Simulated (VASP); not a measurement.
# SrFeO3 (Pm-3m) in VASP: notebook

Runs on SrFeO3. Level: PBEsol. Tasks: single point.

All numbers are computed with VASP 6.6.1; they aren't measurements. Logs are shortened: lines on timing, memory, paths and dates and some standing lists are left out, and cuts for length are marked.

## (1) The cell of the first run

Symmetry: Pm-3m, No. 221, cubic system. Conventional cell: a = 3.787 Å, b = 3.787 Å, c = 3.787 Å, α = 90.00°, β = 90.00°, γ = 90.00°. Within 3.5 Å of Sr (site symmetry m-3m) lie 12 O at 2.68 Å and 8 Fe at 3.28 Å. Fe (site symmetry m-3m) has 6 O at 1.89 Å within 2.5 Å. O (site symmetry 4/mmm) has 2 Fe at 1.89 Å within 2.5 Å.

## (2) Single point, PBEsol, collinear spin, ferromagnetic start

Input file INCAR:

```
SYSTEM = SrFeO3
ALGO = Normal
EDIFF = 1E-7
ENCUT = 520
GGA = PS
ISIF = 2
ISMEAR = 0
ISPIN = 2
LASPH = .True.
LCHARG = .True.
LELF = .True.
LMAXMIX = 4
LORBIT = 11
LREAL = .False.
LVHAR = .True.
LWAVE = .False.
MAGMOM = 0 2.88 0.17 0.17 0.17
NBANDS = 30
NELM = 150
PREC = Accurate
SIGMA = 0.1
```

Input file KPOINTS:

```
k-points
0
Gamma
  10 10 10
  0 0 0
```

Input file POSCAR:

```
SrFeO3
1.0
    3.7866924350      0.0000000000      0.0000000000
    0.0000000000      3.7866924350      0.0000000000
    0.0000000000      0.0000000000      3.7866924350
Sr Fe O
1 1 3
Direct
    0.0000000000      0.0000000000      0.0000000000
    0.5000000000      0.5000000000      0.5000000000
    0.0000000000      0.5000000000      0.5000000000
    0.5000000000      0.0000000000      0.5000000000
    0.5000000000      0.5000000000      0.0000000000
```

Potentials or basis: VASP PAW PBE potentials, release 64 (Sr_sv, Fe, O).

On the command line:

```sh
$ cat potpaw_PBE.64/Sr_sv/POTCAR potpaw_PBE.64/Fe/POTCAR potpaw_PBE.64/O/POTCAR > POTCAR
$ mpirun -np 1 vasp_std > vasp.out
```

OUTCAR:

```text
SYSTEM = SrFeO3
   EDIFF = 1E-7
   ENCUT = 520
   GGA = PS
   ISIF = 2
   ISMEAR = 0
   ISPIN = 2
   LASPH = .True.
   LORBIT = 11
   LREAL = .False.
   NELM = 150
   PREC = Accurate

 ion  position               nearest neighbor table
   1  0.000  0.000  0.000-   3 2.68   4 2.68   5 2.68   3 2.68   4 2.68   3 2.68   5 2.68   3 2.68
                             4 2.68   5 2.68   4 2.68   5 2.68   2 3.28   2 3.28   2 3.28   2 3.28
   2  0.500  0.500  0.500-   3 1.89   4 1.89   5 1.89   5 1.89   4 1.89   3 1.89   1 3.28   1 3.28
                             1 3.28   1 3.28   1 3.28   1 3.28   1 3.28   1 3.28
   3  0.000  0.500  0.500-   2 1.89   2 1.89   1 2.68   1 2.68   1 2.68   1 2.68
   4  0.500  0.000  0.500-   2 1.89   2 1.89   1 2.68   1 2.68   1 2.68   1 2.68
   5  0.500  0.500  0.000-   2 1.89   2 1.89   1 2.68   1 2.68   1 2.68   1 2.68

  LATTYP: Found a simple cubic cell.
 ALAT       =     3.7866924350

  Lattice vectors:

 A1 = (   3.7866924350,   0.0000000000,   0.0000000000)
 A2 = (   0.0000000000,   3.7866924350,   0.0000000000)
 A3 = (   0.0000000000,   0.0000000000,   3.7866924350)

Analysis of symmetry for initial positions (statically):
=====================================================================
 Subroutine PRICEL returns:
 Original cell was already a primitive cell.

 Routine SETGRP: Setting up the symmetry group for a
 simple cubic supercell.

 Subroutine GETGRP returns: Found 48 space group operations
 (whereof 48 operations were pure point group operations)
 out of a pool of 48 trial point group operations.

The static configuration has the point symmetry O_h .

Analysis of symmetry for dynamics (positions and initial velocities):
=====================================================================
 Subroutine PRICEL returns:
 Original cell was already a primitive cell.

 Routine SETGRP: Setting up the symmetry group for a
 simple cubic supercell.

 Subroutine GETGRP returns: Found 48 space group operations
 (whereof 48 operations were pure point group operations)
 out of a pool of 48 trial point group operations.

The dynamic configuration has the point symmetry O_h .

Analysis of structural, dynamic, and magnetic symmetry:
=====================================================================
 Subroutine PRICEL returns:
 Original cell was already a primitive cell.

 Routine SETGRP: Setting up the symmetry group for a
 simple cubic supercell.

 Subroutine GETGRP returns: Found 48 space group operations
 (whereof 48 operations were pure point group operations)
 out of a pool of 48 trial point group operations.

The overall configuration has the point symmetry O_h .

 Subroutine INISYM returns: Found 48 space group operations
 (whereof 48 operations are pure point group operations),
 and found     1 'primitive' translations

----------------------------------------------------------------------------------------

                                     Primitive cell

  volume of cell :      54.2975

  direct lattice vectors                    reciprocal lattice vectors
     3.786692435  0.000000000  0.000000000     0.264082710  0.000000000  0.000000000
     0.000000000  3.786692435  0.000000000     0.000000000  0.264082710  0.000000000
     0.000000000  0.000000000  3.786692435     0.000000000  0.000000000  0.264082710

  length of vectors
     3.786692435  3.786692435  3.786692435     0.264082710  0.264082710  0.264082710

  position of ions in fractional coordinates (direct lattice)
     0.000000000  0.000000000  0.000000000
     0.500000000  0.500000000  0.500000000
     0.000000000  0.500000000  0.500000000
     0.500000000  0.000000000  0.500000000
     0.500000000  0.500000000  0.000000000

  ion indices of the primitive-cell ions
   primitive index   ion index
                 1           1
                 2           2
                 3           3
                 4           4
                 5           5

----------------------------------------------------------------------------------------

 KPOINTS: k-points
[... 25 lines left out ...]
  0.000000  0.000000  0.000000      1.000000
  0.100000  0.000000  0.000000      6.000000
  0.200000  0.000000  0.000000      6.000000
  0.300000  0.000000  0.000000      6.000000
  0.400000  0.000000  0.000000      6.000000
  0.500000  0.000000  0.000000      3.000000
[... 16 lines left out ...]
  0.200000  0.100000  0.100000     24.000000
  0.300000  0.100000  0.100000     24.000000
 [... further k-points ...]
   k-points           NKPTS =     56   k-points in BZ     NKDIM =     56   number of bands    NBANDS=     30
   number of dos      NEDOS =    301   number of ions     NIONS =      5
   total plane-waves  NPLWV =  21952
   dimension x,y,z NGX =    28 NGY =   28 NGZ =   28
   dimension x,y,z NGXF=    56 NGYF=   56 NGZF=   56
   ions per type =               1   1   3
   NGX,Y,Z   is equivalent  to a cutoff of  12.29, 12.29, 12.29 a.u.
   NGXF,Y,Z  is equivalent  to a cutoff of  24.59, 24.59, 24.59 a.u.
 SYSTEM =  SrFeO3
   PREC   = accura    normal or accurate (medium, high low for compatibility)
   ISTART =      0    job   : 0-new  1-cont  2-samecut
   ICHARG =      2    charge: 1-file 2-atom 10-const
   ISPIN  =      2    spin polarized calculation?
   LNONCOLLINEAR =      F non collinear calculations
   LSORBIT =      F    spin-orbit coupling
   LASPH  =      T    aspherical Exc in radial PAW
   ENCUT  =  520.0 eV  38.22 Ry    6.18 a.u.   7.04  7.04  7.04*2*pi/ulx,y,z
   NELM   =    150;   NELMIN=  2; NELMDL= -5     # of ELM steps
   EDIFF  = 0.1E-06   stopping-criterion for ELM
   LREAL  =      F    real-space projection
   EDIFFG = 0.1E-05   stopping-criterion for IOM
   NSW    =      0    number of steps for IOM
   IBRION =     -1    ionic relax: 0-MD 1-quasi-New 2-CG
   NFREE  =      0    steps in history (QN), initial steepest desc. (CG)
   ISIF   =      2    stress and relaxation
   ISYM   =      2    0-nonsym 1-usesym 2-fastsym
   POTIM  = 0.5000    time-step for ionic-motion
   TEBEG  =    0.0;   TEEND  =   0.0 temperature during run
   PSTRESS=    0.0 pullay stress
   NELECT =      36.0000    total number of electrons
   NUPDOWN=      -1.0000    fix difference up-down
   EMIN   =  10.00;   EMAX   =-10.00  energy-range for DOS
   EFERMI =   0.00;   METHOD = LEGACY
   ISMEAR =     0;   SIGMA  =   0.10  broadening in eV -4-tet -1-fermi 0-gaus
   EFERMI_NEDOS =   21; number of points for ismear=-14 and -15
   IALGO  =     38    algorithm
   IMIX   =      4    mixing-type and parameters
     AMIX     =   0.40;   BMIX     =  1.00
     AMIX_MAG =   1.60;   BMIX_MAG =  1.00
  volume/ion in A,a.u.               =      10.86        73.28
  Fermi-wavevector in a.u.,A,eV,Ry     =   1.427520  2.697622 27.726146  2.037814
  Thomas-Fermi vector in A             =   2.547681
   LORBIT       =     11    0 simple, 1 ext, 2 COOP (PROOUT), +10 PAW based schemes
   GGA     = PS    functional components
   LHFCALC =     F    Hartree Fock is set to
   AEXX    =    0.0000 exact exchange contribution
   IVDW    =     0    specifies the selected vdW correction
   LEPSILON=     F    determine dielectric tensor
   LRPA    =     F    only Hartree local field effects (RPA)
 spin polarized calculation
 Gauss-broadening in eV      SIGMA  =   0.10
  energy-cutoff  :      520.00
  volume of cell :       54.30
 maximum number of plane-waves:      1492
   NGX = 15   NGY = 15   NGZ = 15

 number of electron      35.9999977 magnetization       3.4481687

 Free energy of the ion-electron system (eV)
  ---------------------------------------------------
  ext. energy  EPLUGINS =         0.00000000
  ---------------------------------------------------
  free energy    TOTEN  =       -36.73905843 eV

  energy without entropy =      -36.73711417  energy(sigma->0) =      -36.73808630

 E-fermi :   3.9761     XC(G=0): -11.9228

 val. band max:        3.9754391336   @ k =   0.2000   0.1000   0.1000
 cond. band min:       4.0836622146   @ k =   0.2000   0.2000   0.1000
 fundamental gap:      0.1082230809
 Fermi energy:         3.9760891510

 spin component 1

 k-point     1 :       0.0000    0.0000    0.0000
  band No.  band energies     occupation
      1     -28.8486      1.00000
      2     -15.0142      1.00000
      3     -13.4251      1.00000
      4     -13.4251      1.00000
      5     -10.9097      1.00000
      6     -10.9097      1.00000
[... 781 lines left out ...]
     29      19.1321      0.00000
     30      20.2377      0.00000

 [... further k-points ...]

 spin component 2

 k-point     1 :       0.0000    0.0000    0.0000
  band No.  band energies     occupation
      1     -28.8370      1.00000
      2     -14.7139      1.00000
      3     -13.0703      1.00000
      4     -13.0703      1.00000
      5     -10.8923      1.00000
      6     -10.8923      1.00000
[... 781 lines left out ...]
     29      19.3849      0.00000
     30      20.5988      0.00000

 [... further k-points ...]

------------------------ aborting loop because EDIFF is reached ----------------------------------------

  FORCE on cell =-STRESS in cart. coord.  units (eV):
  Direction    XX          YY          ZZ          XY          YZ          ZX
  --------------------------------------------------------------------------------------
  -------------------------------------------------------------------------------------
  Total        0.4165169      0.4165169      0.4165169      0.0000000     -0.0000000      0.0000000
  in kB       12.2903176     12.2903176     12.2903176      0.0000000     -0.0000000      0.0000000
  external PRESSURE =      12.2903176 kB  Pullay stress =       0.0000000 kB

 VOLUME and BASIS-vectors are now :
 -----------------------------------------------------------------------------
  energy-cutoff  :      520.00
  volume of cell :       54.30
      direct lattice vectors                 reciprocal lattice vectors
     3.786692435  0.000000000  0.000000000     0.264082710  0.000000000  0.000000000
     0.000000000  3.786692435  0.000000000     0.000000000  0.264082710  0.000000000
     0.000000000  0.000000000  3.786692435     0.000000000  0.000000000  0.264082710

 POSITION                                       TOTAL-FORCE (eV/Angst)
 -----------------------------------------------------------------------------------
      0.00000      0.00000      0.00000         0.000000      0.000000      0.000000
      1.89335      1.89335      1.89335         0.000000      0.000000      0.000000
      0.00000      1.89335      1.89335         0.000000      0.000000      0.000000
      1.89335      0.00000      1.89335         0.000000      0.000000      0.000000
      1.89335      1.89335      0.00000         0.000000      0.000000      0.000000
 -----------------------------------------------------------------------------------
    total drift:                                0.000000      0.000000      0.000000

  FREE ENERGIE OF THE ION-ELECTRON SYSTEM (eV)
  ---------------------------------------------------
  free  energy   TOTEN  =       -36.7390584345 eV

  energy  without entropy=      -36.7371141679  energy(sigma->0) =      -36.73808630

 total charge

# of ion       s       p       d       tot
------------------------------------------
    1        2.001   5.774   0.236   8.010
    2        0.451   0.747   6.087   7.285
    3        1.564   3.426   0.000   4.989
    4        1.564   3.426   0.000   4.989
    5        1.564   3.426   0.000   4.989
--------------------------------------------------
tot          7.143  16.798   6.323  30.264

 magnetization (x)

# of ion       s       p       d       tot
------------------------------------------
    1        0.002   0.005   0.007   0.013
    2        0.015   0.012   2.747   2.774
    3        0.011   0.147   0.000   0.158
    4        0.011   0.147   0.000   0.158
    5        0.011   0.147   0.000   0.158
--------------------------------------------------
tot          0.049   0.458   2.753   3.260
```

It took 99 s on 1 thread of Intel Xeon 6975P-C (Granite Rapids), shared host; peak memory 0.27 GiB.

What came out:

```yaml
Free_energy: -36.7391 eV
Pressure: 1.2 GPa
Net_moment: 3.45 μB per cell
Site_moments: Sr +0.01; Fe +2.77; O +0.16 μB
Valence_electrons_inside_the_program's_atomic_spheres: Sr 8.01; Fe 7.29; O 4.99
```

Caveat: the PAW data sets were made with another functional, which shifts forces and pressure a little; a cell with one magnetic atom can't hold antiferromagnetic order, which such compounds often take; semilocal functionals often make such compounds metallic where correlation or magnetic order opens a gap, which also shifts bond lengths.

## (3) Single point, PBEsol, collinear spin, ferromagnetic start

Input file INCAR:

```
SYSTEM = SrFeO3
ALGO = Normal
EDIFF = 1E-6
ENCUT = 520
GGA = PS
ISIF = 2
ISMEAR = 0
ISPIN = 2
LASPH = .True.
LCHARG = .False.
LMAXMIX = 4
LORBIT = 11
LREAL = .False.
LWAVE = .False.
MAGMOM = 0 2.88 0.18 0.18 0.18
NBANDS = 30
NELM = 150
PREC = Accurate
SIGMA = 0.1
```

KPOINTS is that of step 2.

POSCAR is that of step 2.

Potentials or basis: VASP PAW PBE potentials, release 64 (Sr_sv, Fe, O).

On the command line:

```sh
$ cat potpaw_PBE.64/Sr_sv/POTCAR potpaw_PBE.64/Fe/POTCAR potpaw_PBE.64/O/POTCAR > POTCAR
$ mpirun -np 1 vasp_std > vasp.out
```

Run time: 90 s. Hardware: 1 thread of Intel Xeon 6975P-C (Granite Rapids), shared host; peak memory 0.27 GiB.

Results (log left out):

| Property | Result |
| --- | --- |
| Free energy | -36.7391 eV |
| Pressure | 1.1 GPa |
| Net moment | 3.45 μB per cell |
| Site moments | Sr +0.01; Fe +2.77; O +0.16 μB |
| Valence electrons inside the program's atomic spheres | Sr 8.01; Fe 7.29; O 4.99 |

Levels at points of the mesh, in eV from the Fermi level:
Spin up:
```
           k point  band 16  band 17  band 18  band 19  band 20  band 21  band 22  band 23  band 24  band 25
(0.00, 0.00, 0.00)    -2.12    -2.12    -2.12    -1.28    -1.28    -1.28     4.92     4.92     6.28     7.77
(0.50, 0.00, 0.00)    -2.12    -1.85    -1.85    -0.90    -0.90     0.66     7.00     7.30     7.94     9.50
(0.50, 0.50, 0.00)    -1.50    -1.21    -1.21    -0.97    -0.88     2.90     7.85     8.03     9.52     9.52
(0.50, 0.50, 0.50)    -1.03    -0.87    -0.87    -0.87     2.91     2.91     6.72     6.72     6.72     9.79
```
Spin down:
```csv
k point,band 14,band 15,band 16,band 17,band 18,band 19
"(0.00, 0.00, 0.00)",-0.99,-0.99,-0.99,-0.78,-0.78,-0.78
"(0.50, 0.00, 0.00)",-2.68,-1.56,-1.56,-0.71,0.50,1.08
"(0.50, 0.50, 0.00)",-2.11,-2.11,-0.54,0.98,0.98,1.10
"(0.50, 0.50, 0.50)",-0.43,-0.43,-0.43,1.37,1.37,1.37
```

Caveat: the PAW data sets were made with another functional, which shifts forces and pressure a little; a cell with one magnetic atom can't hold antiferromagnetic order, which such compounds often take; semilocal functionals often make such compounds metallic where correlation or magnetic order opens a gap, which also shifts bond lengths. With open d or f shells a metallic result of PBEsol can be an artefact of self-interaction; +U or a hybrid may open a gap.

## (4) Single point, PBEsol, collinear spin, ferromagnetic start (11.19 Å³/atom)

This run uses another cell than the first one, of 11.19 Å³/atom.

Input file INCAR:

```
PREC     = Accurate       # precision mode
ENCUT    = 520            # plane-wave cutoff, eV
EDIFF    = 1E-7           # SCF threshold, eV
ISMEAR   = 0              # smearing method
SIGMA    = 0.1            # smearing width, eV
LREAL    = False          # projectors in reciprocal space
LASPH    = True           # aspherical terms in the spheres
NELM     = 150            # most SCF steps
ALGO     = Normal         # electronic algorithm
ISIF     = 2              # what is computed and relaxed
LWAVE    = False          # write WAVECAR
LCHARG   = True           # write CHGCAR
ISPIN    = 2              # spin polarisation
MAGMOM   = 0 2.88 0.18 0.18 0.18 # initial moments
LORBIT   = 11             # projections on sites
LMAXMIX  = 4              # l up to which the mixer works
GGA      = PS             # functional
LELF     = True           # ELF
LVHAR    = True         
NBANDS   = 30             # bands
```

Input file KPOINTS:

```
regular mesh
0
Gamma
  10 10 10
```

POSCAR, as its differences from that of step 3:

```diff
@@ -2,5 +2,5 @@
 1.0
-    3.7866924350      0.0000000000      0.0000000000
-    0.0000000000      3.7866924350      0.0000000000
-    0.0000000000      0.0000000000      3.7866924350
+    3.8241868777      0.0000000000      0.0000000000
+    0.0000000000      3.8241868777      0.0000000000
+    0.0000000000      0.0000000000      3.8241868777
 Sr Fe O
```

On the command line:

```sh
$ cat potpaw_PBE.64/Sr_sv/POTCAR potpaw_PBE.64/Fe/POTCAR potpaw_PBE.64/O/POTCAR > POTCAR
$ mpirun -np 1 vasp_std > vasp.out
```

Run time: 98 s. Hardware: 1 thread of Intel Xeon 6975P-C (Granite Rapids), shared host; peak memory 0.27 GiB.

It converged, with:

| Property | Result |
| --- | --- |
| Free energy | -36.7268 eV |
| Pressure | -3.9 GPa |
| Net moment | 3.46 μB per cell |
| Site moments | Sr +0.01; Fe +2.80; O +0.15 μB |
| Valence electrons inside the program's atomic spheres | Sr 7.99; Fe 7.19; O 4.97 |

Levels at points of the mesh, in eV from the Fermi level:
Spin up:
| k point | band 18 | band 19 | band 20 | band 21 | band 22 | band 23 |
| --- | --- | --- | --- | --- | --- | --- |
| (0.00, 0.00, 0.00) | -1.98 | -1.21 | -1.21 | -1.21 | 4.98 | 4.98 |
| (0.50, 0.00, 0.00) | -1.74 | -0.88 | -0.88 | 0.56 | 6.98 | 7.23 |
| (0.50, 0.50, 0.00) | -1.17 | -0.95 | -0.88 | 2.76 | 7.77 | 7.98 |
| (0.50, 0.50, 0.50) | -0.78 | -0.78 | 2.77 | 2.77 | 6.67 | 6.67 |
Spin down:
```csv
k point,band 12,band 13,band 14,band 15,band 16,band 17,band 18,band 19,band 20,band 21
"(0.00, 0.00, 0.00)",-1.59,-1.59,-0.92,-0.92,-0.92,-0.68,-0.68,-0.68,0.49,0.49
"(0.50, 0.00, 0.00)",-3.10,-3.02,-2.51,-1.46,-1.46,-0.62,0.50,1.09,1.09,2.53
"(0.50, 0.50, 0.00)",-3.61,-3.51,-2.01,-2.01,-0.46,0.99,0.99,1.11,1.36,4.44
"(0.50, 0.50, 0.50)",-4.35,-4.35,-0.35,-0.35,-0.35,1.36,1.36,1.36,4.44,4.44
```

Caveat: the cell stands under tension; the PAW data sets were made with another functional, which shifts forces and pressure a little; a cell with one magnetic atom can't hold antiferromagnetic order, which such compounds often take; semilocal functionals often make such compounds metallic where correlation or magnetic order opens a gap, which also shifts bond lengths.

[end of part 1 of 2]
